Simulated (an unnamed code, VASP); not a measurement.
**Zn8Ge7P16 (V_Ge) in two plane-wave programs**

Wanted: the spread between two codes on one cell, functional and k mesh. The cell is taken from a series of runs on this material, whose earlier steps may have relaxed, scaled, displaced or heated it; both programs get it as it stands.

Calculated with the unnamed code; plane waves, with VASP 6.6.1 beside it; PBE0.

In doubt: a hybrid run on one k-point, which bears on gaps, levels and energies.

## Step 1: Set-up

The cell holds 31 atoms: 8 Zn, 7 Ge and 16 P. Cell: a = 7.778 Å, b = 7.778 Å, c = 10.844 Å, α = 90.0°, β = 90.0°, γ = 90.0°. It derives from ZnGeP2 (ZnGeP2 (I-42d)). Nearest the centre at fractional (0.500, 0.500, 0.500): P29 at 1.47 Å, P18 at 2.00 Å, Zn7 at 2.86 Å, P23 at 3.26 Å, P24 at 3.29 Å, Ge10 at 3.64 Å, Zn4 at 3.66 Å, Ge11 at 3.91 Å.

Structure file:

```cif
data_structure
_symmetry_space_group_name_H-M 'P 1'
_symmetry_Int_Tables_number 1
_cell_length_a 7.7781
_cell_length_b 7.7781
_cell_length_c 10.8435
_cell_angle_alpha 90.000
_cell_angle_beta 90.000
_cell_angle_gamma 90.000
_cell_volume 656.02
loop_
_atom_site_label
_atom_site_type_symbol
_atom_site_fract_x
_atom_site_fract_y
_atom_site_fract_z
_atom_site_occupancy
Zn1 Zn 0.25805 0.24260 0.23611 1
Zn2 Zn 0.25244 0.76358 0.75109 1
Zn3 Zn 0.74946 0.23182 0.75114 1
Zn4 Zn 0.73822 0.72894 0.25911 1
Zn5 Zn 0.00028 0.99275 0.03597 1
Zn6 Zn 0.00020 0.50314 0.46339 1
Zn7 Zn 0.50251 0.13347 0.52348 1
Zn8 Zn 0.50221 0.49828 0.98902 1
Ge9 Ge 0.21576 0.24946 0.76577 1
Ge10 Ge 0.27667 0.71932 0.24996 1
Ge11 Ge 0.74355 0.25441 0.23867 1
Ge12 Ge 0.77492 0.75537 0.75291 1
Ge13 Ge 0.00847 0.00780 0.48836 1
Ge14 Ge 0.99709 0.50321 0.99428 1
Ge15 Ge 0.50284 0.99465 0.99356 1
P16 P 0.98266 0.23339 0.90136 1
P17 P 0.01689 0.76627 0.35719 1
P18 P 0.50230 0.33599 0.35855 1
P19 P 0.51647 0.75017 0.86040 1
P20 P 0.25429 0.02439 0.62218 1
P21 P 0.24621 0.49254 0.11040 1
P22 P 0.73079 0.99160 0.13831 1
P23 P 0.85711 0.49695 0.65743 1
P24 P 0.14079 0.50303 0.66002 1
P25 P 0.27364 0.97623 0.13374 1
P26 P 0.75364 0.49984 0.11545 1
P27 P 0.75171 0.98530 0.60201 1
P28 P 0.48381 0.24557 0.86530 1
P29 P 0.50281 0.61359 0.39111 1
P30 P 0.99782 0.24309 0.35299 1
P31 P 0.00853 0.76823 0.89063 1
```

## Step 2: unnamed code: single point, PBE0

The unnamed code runs on its default PAW (the set named soft_2) files.

A single point takes one fixed geometry, so differences don't come from the geometry; what else differs is listed under the comparison.

input.yaml reads:

```yaml
crystal:
  checkpoint: "../q0.relax.run"
  host: checkpoint
basis:
  ecutwfc: 420
  xc_grid: 2
hamiltonian:
  xc: pbe0
kpoints:
  mp_grid: { grid: [1, 1, 1] }
scf:
  occupations: { method: fermi_dirac, width: 0.01 }
  max_iter: 60
output:
  forces: true
  charged_corrections:
    epsilon: [12.55, 12.55, 12.93]
    static_epsilon: [14.35, 14.35, 14.76]
    defect_position: [0.5, 0.5, 0.5]
  eigenvalues: true
  eigenstates: { localisation: true }
  populations: true
checkpoint:
  read: "../q0.relax.run"
  write: "../q0.hyb.run"
  compress: false
  write_wavefunctions: false
  write_every: 100000
```

Command:

```bash
> dft run input.yaml --threads 4 --pin off --max-ram 9420MiB --backend cpu --events-out ev --progress --plain --runs-dir out
```

Numbers of over 12 decimals in the logs are rounded to 6 here.

Log:

```text
Warning: checkpoint.read: hamiltonian.xc differs: saved pbe, current pbe0; the SCF iterates under this deck's functional from the saved state
crystal.checkpoint: the structure is that of <dir>, a `relax` run, at its step 25: its result, under pbe at a charge of 0 e; 31 atoms read, 0 with a starting moment; this deck's functional is pbe0; crystal.structure_sha256 for this input is
Engine: dft, aarch64-unknown-linux-gnu
Pseudopotentials: kind: paw
Pseudopotential: Zn, paw, valence charge 12, recommended cutoff 420 eV (normal), Zn.paw
Pseudopotential: Ge, paw, valence charge 14, recommended cutoff 420 eV (normal), Ge.paw
Pseudopotential: P, paw, valence charge 5, recommended cutoff 420 eV (normal), P.paw
Functional definition: PBE0
  parameter a = 0.25
  parameter kappa = 0.804
  parameter beta = 0.066725
  exchange = (1 - a)*pbe_x(kappa = kappa, mu = beta*pi^2/3) + a*exact_x
  correlation = pbe_c(beta = beta)
Crystal: 31 atoms, lattice volume = 656.018 Å³
Basis set: ecut = 420 eV, 12817 PW (Γ), exchange–correlation on 108×108×150 points (8 copies of the dense FFT grid, shifted against one another)
Bands: 168, of which v1, the nominal top of the filled ones, is band 137 counted from 1 (136 counted from 0)
Symmetry: 1 space group operations
Space group: P1 (ITA 1), of the structure as read, at distance tolerance 8.7e-5 Å
k-points: 1
Non-local potential: Zn, projectors of the file, l = 0: 2, l = 1: 2, l = 2: 3, l = 3: 1
Non-local potential: Ge, projectors of the file, l = 0: 2, l = 1: 2, l = 2: 3, l = 3: 1
Non-local potential: P, projectors of the file, l = 0: 2, l = 1: 2, l = 2: 2
PAW form: soft (Blöchl's): semilocal exchange-correlation on the pseudo side does not see the compensation charge
PAW frozen core: Zn, regenerated for the run's functional, and the local potential with it (the file was generated under x = pbe(κ = 0.804, μ = 0.219515), c = pbe(β = 0.066725))
PAW frozen core: Ge, regenerated for the run's functional, and the local potential with it (the file was generated under x = pbe(κ = 0.804, μ = 0.219515), c = pbe(β = 0.066725))
PAW frozen core: P, regenerated for the run's functional, and the local potential with it (the file was generated under x = pbe(κ = 0.804, μ = 0.219515), c = pbe(β = 0.066725))
PAW one-centre angular grid: Zn, 590 points (default); XC on 64 Gauss nodes
PAW one-centre angular grid: Ge, 590 points (default); XC on 64 Gauss nodes
PAW one-centre angular grid: P, 110 points (default); XC on 64 Gauss nodes
Initial density: read from a saved state, or passed on in memory by an earlier SCF of this step, an earlier step, the calling program or the single point that the run made first
Initial wavefunctions: pseudopotential atomic-orbital guess
Functional: x = pbe(κ = 0.804, μ = 0.219515), c = pbe(β = 0.066725), warm-up for x = 0.75 pbe(κ = 0.804, μ = 0.219515) + 0.25 exact, c = pbe(β = 0.066725)
iter 1 solved again at ethr=7.97e-6 eV; its pass at ethr=1.00e-1 eV (dr2=2.18e-2 eV) is discarded
SCF iter   1: F=—  HF=-68703.170978 eV  |F-HF|=—  |Δ(HF+E_count)|=         —  Δρ=1.16e-3  dr2=6.45e-3  ethr=7.97e-6  ⟨swp⟩=18.0  Hψ=1654  notcnv=0  reapply=1
preconditioner: auto → none  [insulator: Δε(μ)=1.230 eV  Ē_g=8.745 eV  σ=0.010 eV  W_gap=1.00  n_scr=136 (ndim 8)  ℏωp=20.7 eV  f_vac=0.038  D(μ)=0.00/eV (n_scr^D=0)]
SCF iter   2: F=—  HF=-68703.169368 eV  |F-HF|=—  |Δ(HF+E_count)|=   1.61e-3  Δρ=9.60e-4  dr2=4.76e-3  ethr=2.35e-6  ⟨swp⟩=4.0  Hψ=514  notcnv=0
iter 3 solved again at ethr=1.59e-8 eV; its pass at ethr=1.74e-6 eV (dr2=4.36e-5 eV) is discarded
SCF iter   3: F=-68703.167464 eV  HF=-68703.167512 eV  |F-HF|=4.74e-5  |Δ(HF+E_count)|=   1.86e-3  Δρ=7.69e-5  dr2=4.45e-5  ethr=1.59e-8  ⟨swp⟩=3.0  Hψ=783  notcnv=0
SCF 1 stopped early in 3 iterations: F = -68703.167464 eV  dr2 = 4.45e-5
  greatest PAW one-centre occupation: 0.998 electrons in one spin orbital (limit 2), on the Ge atom at site 9 (counted from 0), in its partial waves of l = 2
Initial density: handed on by an earlier stage of this run
Initial wavefunctions: those handed on with the density
Functional: x = 0.75 pbe(κ = 0.804, μ = 0.219515) + 0.25 exact, c = pbe(β = 0.066725)
Exchange kernel: α = 0.2500, full range, Wigner–Seitz truncation, v(0) = 2556.3925 eV·Å³, q-mesh 1×1×1, nearest image of the exchange supercell L = 7.78 Å, pair-density grid 36×36×48, without the augmentation charges, whose exchange is taken in its separable form (sized by the pseudopotential files, 50×50×75 at the most)
Frozen-core exchange: fock
SCF iter   1: F=—  HF=-68721.139644 eV  |F-HF|=—  |Δ(HF+E_count)|=         —  Δρ=1.61e-2  dr2=9.30e-1  ethr=1.62e-7  ⟨swp⟩=13.0  Hψ=1059  notcnv=0
preconditioner: auto → none  [insulator: Δε(μ)=2.788 eV  Ē_g=11.606 eV  σ=0.010 eV  W_gap=1.00  n_scr=136 (ndim 8)  ℏωp=20.7 eV  f_vac=0.038  D(μ)=0.00/eV (n_scr^D=0)]
SCF iter   2: F=—  HF=-68720.874989 eV  |F-HF|=—  |Δ(HF+E_count)|=   2.65e-1  Δρ=3.44e-3  dr2=1.13e-1  ethr=1.62e-7  ⟨swp⟩=6.0  Hψ=813  notcnv=0
SCF iter   3: F=—  HF=-68720.990589 eV  |F-HF|=—  |Δ(HF+E_count)|=   1.16e-1  Δρ=4.03e-3  dr2=5.77e-2  ethr=1.62e-7  ⟨swp⟩=5.0  Hψ=773  notcnv=0
SCF iter   4: F=—  HF=-68720.982946 eV  |F-HF|=—  |Δ(HF+E_count)|=   7.64e-3  Δρ=1.70e-3  dr2=1.05e-2  ethr=1.62e-7  ⟨swp⟩=4.0  Hψ=576  notcnv=0
[...]
SCF 2 stopped early in 8 iterations: F = -68721.000639 eV  dr2 = 5.45e-5
  Residual-converged pass: ⟨swp⟩=4.0  Hψ=453  notcnv=0  max |occ|·‖R‖ = 6.4e-6 eV (tolerance 6.7e-6 eV)  dr2=5.45e-5  dr2_onsite=2.97e-6  max |Δocc| = 0.0e0
hybrid outer 1: dexx = +2.388e-1 eV, tail = 5.49e-4 eV
Exchange kernel: α = 0.2500, full range, Wigner–Seitz truncation, v(0) = 2556.3925 eV·Å³, q-mesh 1×1×1, nearest image of the exchange supercell L = 7.78 Å, pair-density grid 36×36×48, without the augmentation charges, whose exchange is taken in its separable form (sized by the pseudopotential files, 50×50×75 at the most)
Frozen-core exchange: fock
SCF iter   1: F=—  HF=-68720.998417 eV  |F-HF|=—  |Δ(HF+E_count)|=         —  Δρ=6.18e-5  dr2=3.83e-5  ethr=1.00e-6  ⟨swp⟩=7.0  Hψ=387  notcnv=0
preconditioner: auto → none  [insulator: Δε(μ)=2.814 eV  Ē_g=11.387 eV  σ=0.010 eV  W_gap=1.00  n_scr=136 (ndim 8)  ℏωp=20.7 eV  f_vac=0.038  D(μ)=0.00/eV (n_scr^D=0)]
SCF iter   2: F=—  HF=-68720.998414 eV  |F-HF|=—  |Δ(HF+E_count)|=   2.45e-6  Δρ=2.83e-5  dr2=1.13e-5  ethr=1.12e-8  ⟨swp⟩=4.0  Hψ=444  notcnv=0
SCF iter   3: F=—  HF=-68720.998438 eV  |F-HF|=—  |Δ(HF+E_count)|=   2.38e-5  Δρ=2.82e-5  dr2=4.37e-6  ethr=1.52e-9  ⟨swp⟩=5.0  Hψ=481  notcnv=0
SCF iter   4: F=—  HF=-68720.998438 eV  |F-HF|=—  |Δ(HF+E_count)|=   3.40e-8  Δρ=1.04e-5  dr2=5.44e-7  ethr=1.43e-9  ⟨swp⟩=4.0  Hψ=332  notcnv=0  defer=2
SCF iter   5: F=—  HF=-68720.998438 eV  |F-HF|=—  |Δ(HF+E_count)|=   9.02e-9  Δρ=3.24e-6  dr2=8.04e-8  ethr=1.89e-10  ⟨swp⟩=6.0  Hψ=492  notcnv=0  defer=1
SCF iter   6: F=-68720.998438 eV  HF=-68720.998438 eV  |F-HF|=8.50e-9  |Δ(HF+E_count)|=   3.03e-8  Δρ=8.83e-7  dr2=9.92e-9  ethr=2.71e-11  ⟨swp⟩=7.0  Hψ=385  notcnv=0  defer=1
SCF 3 converged in 6 iterations: F = -68720.998438 eV  dr2 = 9.92e-9
  Residual-converged pass: ⟨swp⟩=3.0  Hψ=405  notcnv=0  max |occ|·‖R‖ = 1.5e-6 eV (tolerance 1.7e-6 eV)  dr2=1.02e-8  dr2_onsite=1.70e-9  max |Δocc| = 0.0e0
hybrid outer 2: dexx = +3.121e-5 eV, tail = 1.63e-7 eV, Δε = 2.58e-3 eV (about 6.16e-5 eV left of the loop's levels), ΔF = 8.63e-3 eV/Å (tail 8.12e-4)
hybrid SCF converged: 2 outer / 14 inner (+3 warm-up), last move |dexx| = 3.12e-5 eV, tail = 1.63e-7 eV
Stability not checked: this state was not tested for a lower state beside it, because the functional holds exact exchange (a hybrid, or Hartree-Fock), whose exchange loop this test does not read (fock_operator; see scf.lower_state_search)
Free energy (F): -68720.998436 eV
Frozen-core exchange: fock
Harris-Foulkes:  -68720.998436 eV  (|F-HF|=8.50e-9)
Internal energy: -68720.998436 eV  (E = F + TS)
E sigma→0 (E₀):  -68720.998436 eV
Fermi energy:    6.916302 eV
--- Per-component energies (eV) ---
  E_band       = -1774.806040
  E_kinetic    = 2943.839084
  E_local      = -36523.862579  (includes V_loc(G=0)·N_el)
  E_nonlocal   = 8417.433927
  E_hartree    = 15740.614058
  E_xc         = -2006.588853
  E_vxc        = -1420.408067  (∫ρ·V_xc dr)
  E_exx        = -957.553244  (= α·E_x^exact, valence–valence)
  E_paw        = -37560.472441  (= ΣΔE_a)
  E_vpaw       = -4757.924372  (= ΣTr[D̂ρ^β])
  E_aug_tail   = -0.000635  (compensation charges beyond the density's cutoff)
  E_ewald      = -18775.086903
  E_core_change = 0.679162  (= ΣΔE_core)
  E_smearing   = -0.000000  (= −TS)
  E_closure    = -0.000012  (closes the sum)
  Σ components = -68720.998436   (vs F -68720.998436, Δ=-1.46e-11)
--- Forces (eV/Å), atoms counted from 1 ---
  atom   1  Zn    -0.01666880     0.03473478    -0.00119608
  atom   2  Zn    -0.01496348    -0.02753918    -0.01720193
  atom   3  Zn     0.02895656     0.08175702     0.02841733
  atom   4  Zn    -0.01442625    -0.01312967     0.01184681
  atom   5  Zn     0.00300296    -0.00967155    -0.01671561
  atom   6  Zn     0.00927965     0.02628097    -0.02677776
  atom   7  Zn     0.04654492    -0.03762257    -0.02169188
  atom   8  Zn    -0.01027677     0.01803309     0.00257726
  atom   9  Ge    -0.06899662    -0.07768771    -0.01563806
  atom  10  Ge    -0.01591736    -0.08119750    -0.03519733
  atom  11  Ge    -0.05496759     0.04078133    -0.01567207
  atom  12  Ge     0.07190486     0.05730549    -0.01072030
  atom  13  Ge     0.00321029    -0.02882766    -0.02547703
  atom  14  Ge     0.00542630    -0.00212854     0.02775173
  atom  15  Ge     0.01313167    -0.02099780     0.03243584
  atom  16  P      0.06181635     0.31663285    -0.09394900
  atom  17  P      0.07284932     0.20749991     0.08185245
  atom  18  P      0.15150745     0.12904263    -0.11660941
  atom  19  P     -0.01026006     0.25776666     0.07963257
  atom  20  P     -0.35347915    -0.08739392    -0.00002227
  atom  21  P     -0.27505030     0.01876676     0.04187637
  atom  22  P     -0.37018558     0.01066227    -0.07142790
  atom  23  P     -0.13589311     0.15784414     0.14288232
  atom  24  P      0.15037099    -0.19691692     0.13443107
  atom  25  P      0.37220447     0.02516062    -0.03866876
  atom  26  P      0.30526865    -0.01613316     0.00206364
  atom  27  P      0.27730403     0.12985144     0.07933787
  atom  28  P      0.02584078    -0.26471138     0.03400758
  atom  29  P     -0.16640016    -0.10789478    -0.22195638
  atom  30  P     -0.04608026    -0.24465270     0.09232153
  atom  31  P     -0.04503198    -0.29545175    -0.06229226
  max |Σ_I F_I| component: 2.20e-4 eV/Å
--- Band table (eV) ---
  k-point 0: bands = [... 133 lower, 5.3300, 5.3593, 5.4696, 5.5092, 8.3232, 8.4259, 8.5523, 8.6193, ... 27 higher]
--- Löwdin populations: 31 sites ---
  site symbol       q [e]
     0     Zn     10.6989
     1     Zn     10.7032
     2     Zn     10.7354
     3     Zn     10.7213
     4     Zn     10.6913
     5     Zn     10.7021
     6     Zn     10.7784
     7     Zn     10.6874
     8     Ge     13.6836
     9     Ge     13.7049
    10     Ge     13.6823
    11     Ge     13.6541
    12     Ge     13.6548
    13     Ge     13.6222
    14     Ge     13.6740
    15      P      5.6514
    16      P      5.6618
    17      P      5.5373
    18      P      5.6408
    19      P      5.6687
    20      P      5.6763
    21      P      5.6185
    22      P      5.5593
    23      P      5.5646
    24      P      5.6332
    25      P      5.6729
    26      P      5.6965
    27      P      5.6630
    28      P      5.4300
    29      P      5.6610
    30      P      5.6636
  spilling = 0.009515 (of n_electrons = 274.000000)
```

Wall time 46 s (4 threads of Arm Neoverse V1, shared host); peak memory 1.3 GiB.

The column dr2 measures how far the density is from self-consistency, as an energy; F and HF (Harris–Foulkes) agree once it is small.

(Continued in part 2 of 2.)

[Lines on the potential files, build, host, timing and source positions are cut from VASP's logs without a mark.]

[Logs are printed without paths, hosts, clocks, repeated set-up lines and the standing remarks that a program may print on its own settings, such as how far it seeks lower states.]

[Hosts, paths, dates, database ids (printed as entryN), source tags and the programs' standing remarks are cut or masked in the printed files.]

[VASP runs that did not converge can be left out without a line of their own.]
